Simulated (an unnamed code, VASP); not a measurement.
# Cross-check of NbN between VASP and the unnamed code, part 2 of 2

One calculation is typed for both programs; each brings its own data sets and cutoff. How far apart do they land?

VASP 6.6.1 and the unnamed code.

So far: Starting point; VASP: relaxation of cell and atoms, PBE.

## 3. The unnamed code: relaxation of cell and atoms, PBE

Level of this step: the unnamed code beside VASP: Kohn-Sham DFT, plane waves, PBE (unnamed code).

The unnamed code runs on its default PAW (the set named soft_2) files.

The same cell, functional, mesh and smearing now go to the unnamed code, which takes its cutoff from its data sets.

input.yaml reads:

```yaml
crystal:
  lattice:
    - [2.9963781482, 0.0, 0.0]
    - [-1.4981890741, 2.5949395957, 0.0]
    - [0.0, 0.0, 5.5928352494]
  atoms:
    - { symbol: Nb, position: [0.6666666667, 0.3333333333, 0.75] }
    - { symbol: Nb, position: [0.3333333333, 0.6666666667, 0.25] }
    - { symbol: "N", position: [0.0, 0.0, 0.5] }
    - { symbol: "N", position: [0.0, 0.0, 0.0] }
hamiltonian:
  xc: pbe
  pseudopotentials: { kind: paw }
kpoints:
  mp_grid: { grid: [14, 14, 6] }
scf:
  occupations: { method: gaussian, width: 0.05 }
relax:
  f_tol: 0.01
  max_steps: 60
  cell: { stress_tol: 0.05 }
output:
  forces: true
  stress: true
  write_density: true
  write_potential: true
  elf: true
  volumetric_format: npy
```

Started as:

```bash
$ dft run input.yaml --threads 4 --pin off --max-ram 9216MiB --backend cpu --events-out ev --progress --plain --runs-dir out
```

Numbers of over 12 decimals in the logs are rounded to 6 here.

What it wrote:

```text
Engine: dft, aarch64-unknown-linux-gnu
Pseudopotentials: kind: paw
Pseudopotential: Nb, paw, valence charge 13, recommended cutoff 420 eV (normal), Nb.paw
Pseudopotential: N, paw, valence charge 5, recommended cutoff 420 eV (normal), N.paw
Functional definition: PBE
  parameter kappa = 0.804
  parameter beta = 0.066725
  exchange = pbe_x(kappa = kappa, mu = beta*pi^2/3)
  correlation = pbe_c(beta = beta)
Crystal: 4 atoms, lattice volume = 43.487 Å³
Basis set: ecut = 420 eV, 835 PW (Γ), exchange–correlation on 48×48×80 points (8 copies of the dense FFT grid, shifted against one another)
Bands: 22, of which v1, the nominal top of the filled ones, is band 18 counted from 1 (17 counted from 0)
Symmetry: 24 space group operations
Space group: P63/mmc (ITA 194), of the structure as read, at distance tolerance 3.5e-5 Å
k-points: 96 of 1176
Non-local potential: Nb, projectors of the file, l = 0: 3, l = 1: 2, l = 2: 2, l = 3: 1
Non-local potential: N, projectors of the file, l = 0: 2, l = 1: 2, l = 2: 1
PAW form: soft (Blöchl's): semilocal exchange-correlation on the pseudo side does not see the compensation charge
PAW one-centre angular grid: Nb, 590 points (default); XC on 64 Gauss nodes
PAW one-centre angular grid: N, 110 points (default); XC on 64 Gauss nodes
Initial density: superposition of atomic densities (neutral atoms: chi_scale 0, normalization atom), corrected by the library's trained network
Initial wavefunctions: pseudopotential atomic-orbital guess
Functional: x = pbe(κ = 0.804, μ = 0.219515), c = pbe(β = 0.066725)
SCF iter   1: F=—  HF=-9877.031567 eV  |F-HF|=—  |Δ(HF+E_count)|=         —  Δρ=1.10e-2  dr2=2.15e-2  ethr=1.77e-3  ⟨swp⟩=5.6  Hψ=9466  notcnv=0
preconditioner: auto → Kerker (q_TF=auto, 2.644 Å⁻¹)  [metal: Δε(μ)=0.024 eV  Ē_g=8.885 eV  σ=0.050 eV  W_gap=0.27  n_scr=10 (ndim 8)  ℏωp=25.2 eV  f_vac=0.000  D(μ)=1.26/eV (n_scr^D=4)]
SCF iter   2: F=—  HF=-9877.032040 eV  |F-HF|=—  |Δ(HF+E_count)|=   4.73e-4  Δρ=6.50e-3  dr2=8.23e-3  ethr=5.99e-5  ⟨swp⟩=1.1  Hψ=2901  notcnv=0
SCF iter   3: F=—  HF=-9877.032416 eV  |F-HF|=—  |Δ(HF+E_count)|=   3.76e-4  Δρ=1.20e-3  dr2=7.25e-4  ethr=2.29e-5  ⟨swp⟩=2.4  Hψ=3050  notcnv=0
SCF iter   4: F=—  HF=-9877.032285 eV  |F-HF|=—  |Δ(HF+E_count)|=   1.31e-4  Δρ=4.52e-4  dr2=5.79e-5  ethr=2.01e-6  ⟨swp⟩=2.0  Hψ=2905  notcnv=0
SCF iter   5: F=—  HF=-9877.032311 eV  |F-HF|=—  |Δ(HF+E_count)|=   2.56e-5  Δρ=6.88e-5  dr2=1.12e-6  ethr=1.61e-7  ⟨swp⟩=2.7  Hψ=3563  notcnv=0
SCF iter   6: F=-9877.032311 eV  HF=-9877.032311 eV  |F-HF|=5.65e-9  |Δ(HF+E_count)|=   3.41e-7  Δρ=1.24e-5  dr2=5.51e-8  ethr=2.78e-10  ⟨swp⟩=8.2  Hψ=12843  notcnv=0
SCF 1 converged in 6 iterations: F = -9877.032311 eV  dr2 = 5.51e-8
  greatest PAW one-centre occupation: 0.998 electrons in one spin orbital (limit 2), on the Nb atom at site 1 (counted from 0), in its partial waves of l = 0
relax step   1: F+E_penalty+E_count = -9877.03231087 eV  Δ(F+E_penalty+E_count) = +0.000e0 eV  max|allowed force component| = 5.551e-17 eV/Å  Δτ_max = 0.0000 Å  P = -3.987 GPa  Ω = 43.487 Å³  (6 SCF iters, dr2 threshold 1.00e-7 eV, accepted)
[...]
relax step   2: F+E_penalty+E_count = -9877.03778415 eV  Δ(F+E_penalty+E_count) = -5.473e-3 eV  max|allowed force component| = 1.272e-16 eV/Å  Δτ_max = 0.0000 Å  P = +2.083 GPa  Ω = 42.658 Å³  energy of the carried Pulay correction = +2.143e-3 eV  (6 SCF iters, dr2 threshold 4.00e-7 eV, accepted)
[...]
relax step   3: F+E_penalty+E_count = -9877.04070749 eV  Δ(F+E_penalty+E_count) = -2.923e-3 eV  max|allowed force component| = 8.095e-17 eV/Å  Δτ_max = 0.0000 Å  P = +0.083 GPa  Ω = 42.919 Å³  energy of the carried Pulay correction = +1.452e-3 eV  (4 SCF iters, dr2 threshold 4.00e-7 eV, accepted)
[...]
relax step   4: F+E_penalty+E_count = -9877.04074113 eV  Δ(F+E_penalty+E_count) = -3.364e-5 eV  max|allowed force component| = 2.035e-16 eV/Å  Δτ_max = 0.0000 Å  P = +0.005 GPa  Ω = 42.930 Å³  energy of the carried Pulay correction = +1.426e-3 eV  (3 SCF iters, dr2 threshold 4.00e-7 eV, accepted)
[...]
relax step   5: F+E_penalty+E_count = -9877.03944684 eV  Δ(F+E_penalty+E_count) = +1.294e-3 eV  max|allowed force component| = 2.035e-16 eV/Å  Δτ_max = 0.0000 Å  P = -0.043 GPa  Ω = 42.930 Å³  stress off target by 4.82e-2 GPa  SCF on the basis re-selected at this cell (its energy is not comparable with the rows above)  (5 SCF iters)
basis re-selected at this cell: Δ(F+E_penalty+E_count) = +1.294e-3 eV, ΔP = -0.048 GPa vs the last step (what re-selecting the basis moved, of the pressure what is left beyond the Pulay correction that the steps carried, after the strain that the cell walked since its last selection, with what the two solves' SCF thresholds leave and, on support functions, any second-order correction that the steps lacked; it is no measure of the basis error at this ecutwfc). The dense FFT grid was sized anew with the basis: this SCF ran on 20×20×40 points, the steps before it on 24×24×40, so part of this shift can come from that change (see relax.cell in the input reference). [rest of the remark cut]
SCF converged after 5 iterations
Free energy (F): -9877.039447 eV
Harris-Foulkes:  -9877.039447 eV  (|F-HF|=5.46e-12)
Internal energy: -9877.037938 eV  (E = F + TS)
E sigma→0 (E₀):  -9877.038692 eV
Entropy (-TS):   -0.001509 eV (-0.377 meV/atom)
Fermi energy:    19.960758 eV
--- Per-component energies (eV) ---
  E_band       = -30.964873
  E_kinetic    = 1055.227448
  E_local      = -1462.588269  (includes V_loc(G=0)·N_el)
  E_nonlocal   = 326.508376
  E_hartree    = 441.875935
  E_xc         = -474.163229
  E_vxc        = -582.793409  (∫ρ·V_xc dr)
  E_paw        = -6399.838125  (= ΣΔE_a)
  E_vpaw       = -251.071125  (= ΣTr[D̂ρ^β])
  E_aug_tail   = 0.000203  (compensation charges beyond the density's cutoff)
  E_ewald      = -3364.060277
  E_smearing   = -0.001509  (= −TS)
  E_closure    = 0.000000  (closes the sum)
  Σ components = -9877.039447   (vs F -9877.039447, Δ=0.00e0)
--- Forces (eV/Å), atoms counted from 1 ---
  atom   1  Nb     0.00000000    -0.00000000    -0.00000000
  atom   2  Nb     0.00000000     0.00000000     0.00000000
  atom   3  N     -0.00000000     0.00000000     0.00000000
  atom   4  N     -0.00000000    -0.00000000     0.00000000
  max |Σ_I F_I| component: 1.85e-17 eV/Å
--- Stress (GPa, compression-positive) ---
       -0.048238       0.000000      -0.000000
       -0.000000      -0.048238      -0.000000
       -0.000000      -0.000000      -0.033656
  P = ⅓ Tr σ = -0.0434 GPa (-0.434 kbar)
--- Band table (eV; the first three rows and the last of 96) ---
  k-point 0: bands = [... 14 lower, 15.8992, 17.0949, 17.2058, 18.8949, 18.8949, 20.2679, 20.2679, 20.5559]
  k-point 1: bands = [... 14 lower, 15.7426, 15.8882, 18.2706, 19.1910, 19.1910, 20.4159, 20.4159, 20.5098]
  k-point 2: bands = [... 14 lower, 15.4245, 15.4245, 19.1898, 19.8817, 19.8817, 20.3189, 20.7131, 20.7131]
  k-point 95: bands = [... 14 lower, 15.0102, 15.0102, 19.2275, 19.2275, 21.6762, 21.6762, 23.3133, 23.3133]
--- Relaxed structure (4 steps of the walk, 4 accepted, 1 SCFs on fresh bases) ---
  F+E_penalty+E_count = -9877.03944684 eV   max|allowed force component| = 2.035e-16 eV/Å   (the final SCF, on the basis selected at the relaxed cell)
  cell:  # Å, volume = 42.9301 Å³
    - [2.983169, 0.0, 0.0]
    - [-1.491585, 2.583500, 0.0]
    - [0.0, 0.0, 5.570266]
  atoms:
    - { symbol: Nb, position: [0.666667, 0.333333, 0.750000] }
    - { symbol: Nb, position: [0.333333, 0.666667, 0.25] }
    - { symbol: N, position: [0, 0, 0.5] }
    - { symbol: N, position: [0, 0, 0] }
```

Run time: 6.1 s. Hardware: 4 threads of Arm Neoverse V1, shared host; peak memory 0.4 GiB; 23 s of CPU time.

## 4. Differences

Known differences besides the PAW data sets themselves: both relaxations stop at a tolerance, which leaves soft axes loose, and VASP keeps its plane-wave basis; the cutoff is 420 eV in the unnamed code and 520 eV in VASP; the unnamed code adds a Pulay correction to the stress that steers its cell, VASP none. Total energies have different zeros and are not compared.

The two programs side by side:

```tsv
quantity	unnamed code	VASP	difference
volume (Å³)	42.93	42.86	+0.16 %
edge a after relaxation, in the typed setting (Å)	2.983	2.982	+0.05 %
edge c after relaxation, in the typed setting (Å)	5.570	5.567	+0.06 %
```

The walks stopped with -0.04 GPa left in the unnamed code and -0.05 GPa in VASP; each walk ends within a tolerance, so the volume difference is uncertain by about these residues over the bulk modulus, most in soft cells.

## 5. Outcome

```json
{
  "difference in volume (relaxation of cell and atoms, PBE)": "0.16 %"
}
```

**Reading.** The difference in volume is 0.16 % (relaxation of cell and atoms, PBE), within the 1.2 % picked in this series as the mark of a large difference, as far as the stopping tolerances let one tell. Differences of this kind measure data sets and numerical settings, not the functional's error against experiment.

[Lines on the potential files, build, host, timing and source positions are cut from VASP's logs without a mark.]

[Logs are printed without paths, hosts, clocks, repeated set-up lines and the standing remarks that a program may print on its own settings, such as how far it seeks lower states.]

[Hosts, paths, dates, database ids (printed as entryN), source tags and the programs' standing remarks are cut or masked in the printed files.]
